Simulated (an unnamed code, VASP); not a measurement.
## TiO2 (Anatase): VASP beside the unnamed code

Wanted: the spread between two codes on one cell, functional and k mesh. The cell is taken from a series of runs on this material, whose earlier steps may have relaxed, scaled, displaced or heated it; both programs get it as it stands.

Program: the unnamed code. Level of theory: plane waves, with VASP 6.6.1 beside it; PBE. Results are calculated unless marked as measured.

## Step 1: The structure

It takes space group I4_1/amd (No. 141, tetragonal). Conventional cell: a = 3.784 Å, b = 3.784 Å, c = 9.515 Å, α = 90.00°, β = 90.00°, γ = 90.00°. Nearest to Ti lie 6 O at 1.93 to 1.98 Å. Nearest to O lie 3 Ti at 1.93 to 1.98 Å. Farther neighbours and most contacts between anions are not listed.

Coordinates:

```cif
data_structure
_symmetry_space_group_name_H-M 'I4_1/amd:1'
_symmetry_Int_Tables_number 141
_cell_length_a 3.7842
_cell_length_b 3.7842
_cell_length_c 9.5146
_cell_angle_alpha 90.000
_cell_angle_beta 90.000
_cell_angle_gamma 90.000
_cell_volume 136.25
loop_
_atom_site_label
_atom_site_type_symbol
_atom_site_symmetry_multiplicity
_atom_site_Wyckoff_symbol
_atom_site_fract_x
_atom_site_fract_y
_atom_site_fract_z
_atom_site_occupancy
Ti1 Ti 4 a 0.00000 0.00000 0.00000 1
O1 O 8 e 0.00000 0.00000 0.20810 1
```

## Step 2: unnamed code: single point, PBE

The unnamed code runs on its default PAW (the set named soft_2) files.

With cell and atoms fixed, the geometry can't cause a difference; cores, projectors, grids and the points listed under the comparison can.

Contents of input.yaml:

```yaml
crystal:
  lattice:
    - [-1.8921, 1.8921, 4.7573]
    - [1.8921, -1.8921, 4.7573]
    - [1.8921, 1.8921, -4.7573]
  atoms:
    - { symbol: Ti, position: [0.0, 0.0, 0.0] }
    - { symbol: Ti, position: [0.75, 0.25, 0.5] }
    - { symbol: O, position: [0.2081, 0.2081, 0.0] }
    - { symbol: O, position: [0.9581, 0.4581, 0.5] }
    - { symbol: O, position: [0.5419, 0.0419, 0.5] }
    - { symbol: O, position: [0.7919, 0.7919, 0.0] }
kpoints:
  mp_grid: { grid: [8, 8, 8] }
hamiltonian:
  xc: pbe
scf:
  occupations: { method: fixed }
  n_extra_bands: 46
output:
  optics: { e_range: [0, 25], de: 0.1, sigma: 0.2 }
```

Command:

```
$ dft run input.yaml --threads 3 --pin off --max-ram 64512MiB --backend cuda --devices 1 --max-vram 24GiB --events-out ev --progress --plain --runs-dir out
```

Numbers of over 12 decimals in the logs are rounded to 6 here.

The program printed:

```text
basis.fft_grid_basis auto: the FFT boxes are laid along the combinations [[1, 0, 1], [0, 1, 1], [0, 0, 1]] of the cell's own vectors, 3.784, 3.784 and 5.458 Å long. The dense box has 27×27×40 points. Along the cell's own vectors, as sized, it would have 40×40×40, 2.19 times as many. Of the 16 symmetry operations that the crystal satisfies within crystal.symmetry.tolerance (time reversal apart; of a slab, those that k [...]
scf.n_extra_bands = 46 over 24 filled bands (N_el = 48.0): the run solves 70 bands
GPUs: using 1 of 1 available (devices: 1).
Engine: dft, x86_64-unknown-linux-gnu
Pseudopotentials: kind: paw
Pseudopotential: Ti, paw, valence charge 12, recommended cutoff 420 eV (normal), Ti.paw
Pseudopotential: O, paw, valence charge 6, recommended cutoff 420 eV (normal), O.paw
Functional definition: PBE
  parameter kappa = 0.804
  parameter beta = 0.066725
  exchange = pbe_x(kappa = kappa, mu = beta*pi^2/3)
  correlation = pbe_c(beta = beta)
device memory: the entry about to start is reckoned to put 4.0 GiB on a device that reports 58.2 GiB free (of which the cap on the GPU budget leaves the run 24.0 GiB)
GPU FFT provider: cuFFT
GPU libraries: cuBLAS 13.8.2, cuFFT 12.4.0, cuSOLVER 12.3.4
Crystal: 6 atoms, lattice volume = 68.125 Å³
Basis set: ecut = 420 eV, 1315 PW (Γ), FFT grids on a1+a3, a2+a3, a3
Bands: 70, of which v1, the nominal top of the filled ones, is band 24 counted from 1 (23 counted from 0)
Symmetry: 16 space group operations
Space group: I41/amd (ITA 141), of the structure as read, at distance tolerance 4.1e-5 Å
k-points: 59 of 512
Non-local potential: Ti, projectors of the file, l = 0: 3, l = 1: 2, l = 2: 3, l = 3: 1
Non-local potential: O, projectors of the file, l = 0: 2, l = 1: 2, l = 2: 1
PAW form: soft (Blöchl's): semilocal exchange-correlation on the pseudo side does not see the compensation charge
PAW one-centre angular grid: Ti, 590 points (default); XC on 64 Gauss nodes
PAW one-centre angular grid: O, 110 points (default); XC on 64 Gauss nodes
Initial density: superposition of atomic densities (neutral atoms: chi_scale 0, normalization atom), corrected by the library's trained network
Initial wavefunctions: pseudopotential atomic-orbital guess
GPU buffer pool allocated for 29160 grid points (all kernels)
GPU transforms: local potential and band sums: pruned to the plane-wave sphere, on 25×25×40
Functional: x = pbe(κ = 0.804, μ = 0.219515), c = pbe(β = 0.066725)
SCF iter   1: F=—  HF=-7277.469219 eV  |F-HF|=—  |Δ(HF+E_count)|=         —  Δρ=3.44e-3  dr2=3.15e-3  ethr=1.77e-3  ⟨swp⟩=4.0  Hψ=14396  notcnv=0  defer=2514
preconditioner: auto → none  [insulator: Δε(μ)=2.180 eV  Ē_g=27.387 eV  n_scr=14 (ndim 8)  ℏωp=25.4 eV  f_vac=0.102  ε∞_Penn≈1.9]
SCF iter   2: F=—  HF=-7277.470875 eV  |F-HF|=—  |Δ(HF+E_count)|=   1.66e-3  Δρ=2.63e-3  dr2=3.54e-3  ethr=6.57e-6  ⟨swp⟩=3.0  Hψ=5722  notcnv=0  defer=2595
SCF iter   3: F=—  HF=-7277.470970 eV  |F-HF|=—  |Δ(HF+E_count)|=   9.49e-5  Δρ=1.47e-3  dr2=9.99e-4  ethr=6.57e-6  ⟨swp⟩=2.0  Hψ=2771  notcnv=0  defer=2595
SCF iter   4: F=—  HF=-7277.471168 eV  |F-HF|=—  |Δ(HF+E_count)|=   1.98e-4  Δρ=6.11e-4  dr2=1.63e-4  ethr=2.08e-6  ⟨swp⟩=2.0  Hψ=2518  notcnv=0  defer=2596
SCF iter   5: F=—  HF=-7277.471285 eV  |F-HF|=—  |Δ(HF+E_count)|=   1.17e-4  Δρ=1.38e-4  dr2=8.41e-6  ethr=3.39e-7  ⟨swp⟩=2.1  Hψ=2247  notcnv=0  defer=2360
SCF iter   6: F=—  HF=-7277.470955 eV  |F-HF|=—  |Δ(HF+E_count)|=   3.30e-4  Δρ=1.41e-5  dr2=6.38e-8  ethr=1.75e-8  ⟨swp⟩=2.1  Hψ=2470  notcnv=0  defer=2360
SCF iter   7: F=—  HF=-7277.470955 eV  |F-HF|=—  |Δ(HF+E_count)|=   8.68e-8  Δρ=1.59e-6  dr2=7.69e-10  ethr=1.33e-10  ⟨swp⟩=2.1  Hψ=3034  notcnv=0  defer=2360
SCF iter   8: F=—  HF=-7277.470955 eV  |F-HF|=—  |Δ(HF+E_count)|=  9.02e-10  Δρ=2.08e-7  dr2=1.80e-11  ethr=1.60e-12  ⟨swp⟩=2.4  Hψ=3199  notcnv=0  defer=2360
SCF iter   9: F=-7277.470955 eV  HF=-7277.470955 eV  |F-HF|=9.09e-13  |Δ(HF+E_count)|=  2.82e-11  Δρ=3.36e-8  dr2=2.71e-13  ethr=1.00e-12  ⟨swp⟩=12.4  Hψ=28671  notcnv=0
SCF 1 converged in 9 iterations: F = -7277.470955 eV  dr2 = 2.71e-13
  greatest PAW one-centre occupation: 0.999 electrons in one spin orbital (limit 2), on the Ti atom at site 1 (counted from 0), in its partial waves of l = 0
device memory: the entry about to start is reckoned to put 0.1 GiB on a device that reports 65.0 GiB free (of which the cap on the GPU budget leaves the run 24.0 GiB)
Optics k sum: 0 of 59 k-points
Optics k sum: 3 of 59 k-points
[...]
Optics k sum: 59 of 59 k-points
device memory: the entry about to start is reckoned to put 0.1 GiB on a device that reports 48.2 GiB free (of which the cap on the GPU budget leaves the run 24.0 GiB)
SCF converged after 9 iterations
Free energy (F): -7277.470955 eV
Harris-Foulkes:  -7277.470955 eV  (|F-HF|=9.09e-13)
Internal energy: -7277.470955 eV  (E = F + TS)
E sigma→0 (E₀):  -7277.470955 eV
Fermi energy:    7.292432 eV
--- Per-component energies (eV) ---
  E_band       = -455.208809
  E_kinetic    = 1248.480262
  E_local      = -3570.336396  (includes V_loc(G=0)·N_el)
  E_nonlocal   = 196.559378
  E_hartree    = 1385.286516
  E_xc         = -492.965459
  E_vxc        = -624.309591  (∫ρ·V_xc dr)
  E_paw        = -2722.309761  (= ΣΔE_a)
  E_vpaw       = -476.185562  (= ΣTr[D̂ρ^β])
  E_aug_tail   = 0.010058  (compensation charges beyond the density's cutoff)
  E_ewald      = -3322.195552
  E_smearing   = -0.000000  (= −TS)
  E_closure    = -0.000000  (closes the sum)
  Σ components = -7277.470955   (vs F -7277.470955, Δ=0.00e0)
--- Band table (eV; the first three rows and the last of 59) ---
  k-point 0: bands = [... 20 lower, 6.5768, 6.5768, 6.8602, 6.8602, 9.4570, 10.1978, 11.3380, 11.3380, ... 42 higher]
  k-point 1: bands = [... 20 lower, 6.2459, 6.2518, 6.6209, 7.0270, 10.0698, 10.2789, 10.7822, 11.1137, ... 42 higher]
  k-point 2: bands = [... 20 lower, 5.4958, 6.3712, 6.7340, 7.0823, 10.3252, 10.4758, 10.8549, 11.0811, ... 42 higher]
  k-point 58: bands = [... 20 lower, 6.0736, 6.0736, 7.2096, 7.2096, 9.8145, 9.8145, 11.1182, 11.1182, ... 42 higher]
```

Run time: 44 s. Hardware: 1 × NVIDIA H100 80GB HBM3 (shared by up to 3 runs) with 3 threads of AMD EPYC 7R13 (Zen 3), shared host; peak memory 1.9 GiB.

In the SCF lines HF is the Harris–Foulkes energy and dr2 the Hartree energy of the density residual, in eV; the loop may stop once dr2 is under the threshold and the program's other checks hold. Hψ counts applications of the Hamiltonian.

## Step 3: VASP: single point, PBE

The same cell, functional and mesh now go to VASP, with its own data sets.

Lines of VASP's logs that name or quote its potential files are left out.

Contents of INCAR:

```
SYSTEM = TiO2
PREC = Accurate
ENCUT = 520
EDIFF = 1E-06
NELM = 120
ISMEAR = 0
SIGMA = 0.01
LREAL = .FALSE.
ALGO = Normal
GGA = PE
NBANDS = 30
LASPH = .TRUE.
LORBIT = 11
LWAVE = .FALSE.
LCHARG = .FALSE.
ISIF = 2
GGA_COMPAT = .FALSE.
EFERMI = MIDGAP
KPAR = 2
```

Contents of POSCAR:

```
TiO2
1.0
   -1.8921000000      1.8921000000      4.7573000000
    1.8921000000     -1.8921000000      4.7573000000
    1.8921000000      1.8921000000     -4.7573000000
Ti O
2 4
Direct
    0.0000000000      0.0000000000      0.0000000000
    0.7500000000      0.2500000000      0.5000000000
    0.2081000000      0.2081000000      0.0000000000
    0.9581000000      0.4581000000      0.5000000000
    0.5419000000      0.0419000000      0.5000000000
    0.7919000000      0.7919000000      0.0000000000
```

Contents of KPOINTS:

```
Automatic mesh
0
Gamma
8 8 8
0 0 0
```

The projector-augmented-wave data sets are Ti_sv and O (PBE family, release 64).

Command:

```
$ mpirun -np 2 vasp_std
```

The program printed:

```text
[banner, memory and clock lines left out]
running    2 mpi-ranks, on    1 nodes
 distrk:  each k-point on    1 cores,    2 groups
 distr:  one band on    1 cores,    1 groups

 POSCAR found type information on POSCAR TiO
 POSCAR found :  2 types and       6 ions
 LDA part: xc-table for (Slater+PW92), standard interpolation
 POSCAR, INCAR and KPOINTS ok, starting setup
 FFT: planning ... GRIDC
 FFT: planning ... GRID_SOFT
 FFT: planning ... GRID
 WAVECAR not read
 entering main loop
       N       E                     dE             d eps       ncg     rms          rms(c)
DAV:   1     0.679376610502E+03    0.67938E+03   -0.24773E+04  3540   0.186E+03
DAV:   2     0.386073061847E+02   -0.64077E+03   -0.61069E+03  3926   0.551E+02
DAV:   3    -0.658233516147E+02   -0.10443E+03   -0.10217E+03  5148   0.205E+02
DAV:   4    -0.707942772743E+02   -0.49709E+01   -0.49642E+01  5056   0.454E+01
DAV:   5    -0.710139176025E+02   -0.21964E+00   -0.21960E+00  4904   0.754E+00    0.322E+01
DAV:   6    -0.542114609628E+02    0.16802E+02   -0.10391E+02  4588   0.978E+01    0.115E+01
DAV:   7    -0.539738828843E+02    0.23758E+00   -0.15185E+01  4554   0.321E+01    0.855E+00
DAV:   8    -0.538855387830E+02    0.88344E-01   -0.26509E+00  4212   0.163E+01    0.320E+00
DAV:   9    -0.538240290513E+02    0.61510E-01   -0.58019E-01  4990   0.669E+00    0.109E+00
DAV:  10    -0.538300899935E+02   -0.60609E-02   -0.80502E-02  4082   0.226E+00    0.524E-01
DAV:  11    -0.538257986171E+02    0.42914E-02   -0.29352E-02  4600   0.115E+00    0.120E-01
DAV:  12    -0.538257976487E+02    0.96834E-06   -0.30490E-03  4056   0.546E-01    0.815E-02
DAV:  13    -0.538257451961E+02    0.52453E-04   -0.22928E-04  4144   0.166E-01    0.161E-02
DAV:  14    -0.538257541408E+02   -0.89447E-05   -0.55288E-05  4980   0.656E-02    0.161E-02
DAV:  15    -0.538257525239E+02    0.16170E-05   -0.21787E-05  4462   0.433E-02    0.254E-03
DAV:  16    -0.538257524784E+02    0.45435E-07   -0.78019E-07  1956   0.974E-03
   1 F= -.53825752E+02 E0= -.53825752E+02  d E =0.000000E+00
```

Parts of OUTCAR (step 3):

```text
ion  position               nearest neighbor table
   1  0.000  0.000  0.000-   5 1.93   4 1.93   5 1.93   4 1.93   3 1.98   6 1.98
   2  0.750  0.250  0.500-   6 1.93   3 1.93   6 1.93   3 1.93   4 1.98   5 1.98
   3  0.208  0.208  0.000-   2 1.93   2 1.93   1 1.98
   4  0.958  0.458  0.500-   1 1.93   1 1.93   2 1.98
   5  0.542  0.042  0.500-   1 1.93   1 1.93   2 1.98
   6  0.792  0.792  0.000-   2 1.93   2 1.93   1 1.98

  LATTYP: Found a body centered tetragonal cell.
 ALAT       =     3.7842000000
 C/A-ratio  =     2.5142962846

 Subroutine GETGRP returns: Found 16 space group operations
 (whereof  8 operations were pure point group operations)

The static configuration has the point symmetry D_2d.
 The point group associated with its full space group is D_4h.

 Found     59 irreducible k-points:

   k-points           NKPTS =     59   k-points in BZ     NKDIM =     59   number of bands    NBANDS=     30

   dimension x,y,z NGX =    42 NGY =   42 NGZ =   42
   dimension x,y,z NGXF=    84 NGYF=   84 NGZF=   84

   ENCUT  =  520.0 eV  38.22 Ry    6.18 a.u.  10.15 10.15 10.15*2*pi/ulx,y,z

   NELECT =      48.0000    total number of electrons

 k-points in reciprocal lattice and weights: Automatic mesh
   0.00000000  0.00000000  0.00000000       0.002
   0.12500000  0.00000000  0.00000000       0.016
   0.25000000  0.00000000  0.00000000       0.016
   0.37500000  0.00000000 -0.00000000       0.016
   0.50000000  0.00000000  0.00000000       0.008
   0.12500000  0.12500000  0.00000000       0.016
   0.25000000  0.12500000 -0.00000000       0.031
   0.37500000  0.12500000  0.00000000       0.031
   0.50000000  0.12500000 -0.00000000       0.031
[...]
-0.37500000 -0.37500000  0.37500000       0.004
   0.50000000  0.50000000  0.50000000       0.002

 average (electrostatic) potential at core
       1 -77.1143       2 -77.1143       3 -70.3097       4 -70.3097       5 -70.3097
       6 -70.3097

 E-fermi :   4.4346

 k-point     1 :       0.0000    0.0000    0.0000
  band No.  band energies     occupation
    ...
     20       2.6306      2.00000
     21       2.6415      2.00000
     22       2.6415      2.00000
     23       2.9301      2.00000
     24       2.9301      2.00000
     25       5.5050      0.00000
     26       6.2449      0.00000
     27       7.3840      0.00000
     28       7.3840      0.00000
     29       7.4105      0.00000
    ...

 k-point     2 :       0.1250    0.0000    0.0000
  band No.  band energies     occupation
    ...
     20       2.2871      2.00000
     21       2.5325      2.00000
     22       2.6333      2.00000
     23       2.7264      2.00000
     24       2.9491      2.00000
     25       5.8571      0.00000
     26       6.3055      0.00000
     27       6.9944      0.00000
     28       7.1641      0.00000
     29       7.3397      0.00000
    ...

 k-point     3 :       0.2500    0.0000    0.0000
  band No.  band energies     occupation
    ...
     20       1.7234      2.00000
     21       2.0526      2.00000
     22       2.6032      2.00000
     23       2.6235      2.00000
     24       2.8835      2.00000
     25       6.3592      0.00000
     26       6.6267      0.00000
     27       6.7181      0.00000
     28       6.9955      0.00000
     29       7.2760      0.00000
    ...

  Total        2.3034026      2.3034026      2.8903950      0.0000000      0.0000000      0.0000000
  in kB       54.1716093     54.1716093     67.9765427      0.0000000      0.0000000      0.0000000
  external PRESSURE =      58.7732538 kB  Pullay stress =       0.0000000 kB

  energy-cutoff  :      520.00
  volume of cell :       68.13
      direct lattice vectors                 reciprocal lattice vectors
    -1.892100000  1.892100000  4.757300000     0.000000000  0.264256646  0.105101633
     1.892100000 -1.892100000  4.757300000     0.264256646  0.000000000  0.105101633
     1.892100000  1.892100000 -4.757300000     0.264256646  0.264256646  0.000000000

 POSITION                                       TOTAL-FORCE (eV/Angst)
 -----------------------------------------------------------------------------------
      0.00000      0.00000      0.00000        -0.000000     -0.000000     -0.000000
      0.00000      1.89210      2.37865        -0.000000     -0.000000     -0.000000
      0.00000      0.00000      1.97999         0.000000     -0.000000      0.124638
      0.00000      1.89210      4.35864        -0.000000      0.000000      0.124638
      0.00000      1.89210      0.39866        -0.000000      0.000000     -0.124638
      0.00000      0.00000      7.53461         0.000000     -0.000000     -0.124638
 -----------------------------------------------------------------------------------
    total drift:                                0.000000      0.000000      0.000000

  FREE ENERGIE OF THE ION-ELECTRON SYSTEM (eV)
  ---------------------------------------------------
  free  energy   TOTEN  =       -53.8257524784 eV

  energy  without entropy=      -53.8257524784  energy(sigma->0) =      -53.82575248

 total charge
# of ion       s       p       d       tot
------------------------------------------
    1        2.226   6.301   1.753  10.280
    2        2.226   6.301   1.753  10.280
    3        1.573   3.507   0.000   5.080
    4        1.573   3.507   0.000   5.080
    5        1.573   3.507   0.000   5.080
    6        1.573   3.507   0.000   5.080
--------------------------------------------------
tot         10.742  26.631   3.507  40.880

[... 3 further parts left out ...]
```

This run has no spin polarisation, so a moment on Ti, if there is one, isn't seen.

## Step 4: Comparison

Known differences besides the potentials themselves: fixed occupations in the unnamed code, narrow Gaussian smearing in VASP; the cutoff is 420 eV in the unnamed code and 520 eV in VASP. Total energies have different zeros and are not compared.

The two programs side by side:

```tsv
quantity	unnamed code	VASP	difference
gap on the k mesh (eV)	2.165	2.141	+0.024
```

A gap on the mesh is an upper bound, since the band edges may lie between its points.

## Step 5: Summary of results

```json
{
  "difference in gap on the k mesh (single point, PBE)": "0.024 eV"
}
```

**Reading.** The difference in gap on the k mesh is 0.024 eV (single point, PBE), within the 0.08 eV picked in this series as the mark of a large difference. How closely two codes agree says nothing of how well the functional describes the real material.

[Lines on the potential files, build, host, timing and source positions are cut from VASP's logs without a mark.]

[Logs are printed without paths, hosts, clocks, repeated set-up lines and the standing remarks that a program may print on its own settings, such as how far it seeks lower states.]

[Hosts, paths, dates, database ids (printed as entryN), source tags and the programs' standing remarks are cut or masked in the printed files.]

[VASP runs that did not converge can be left out without a line of their own.]
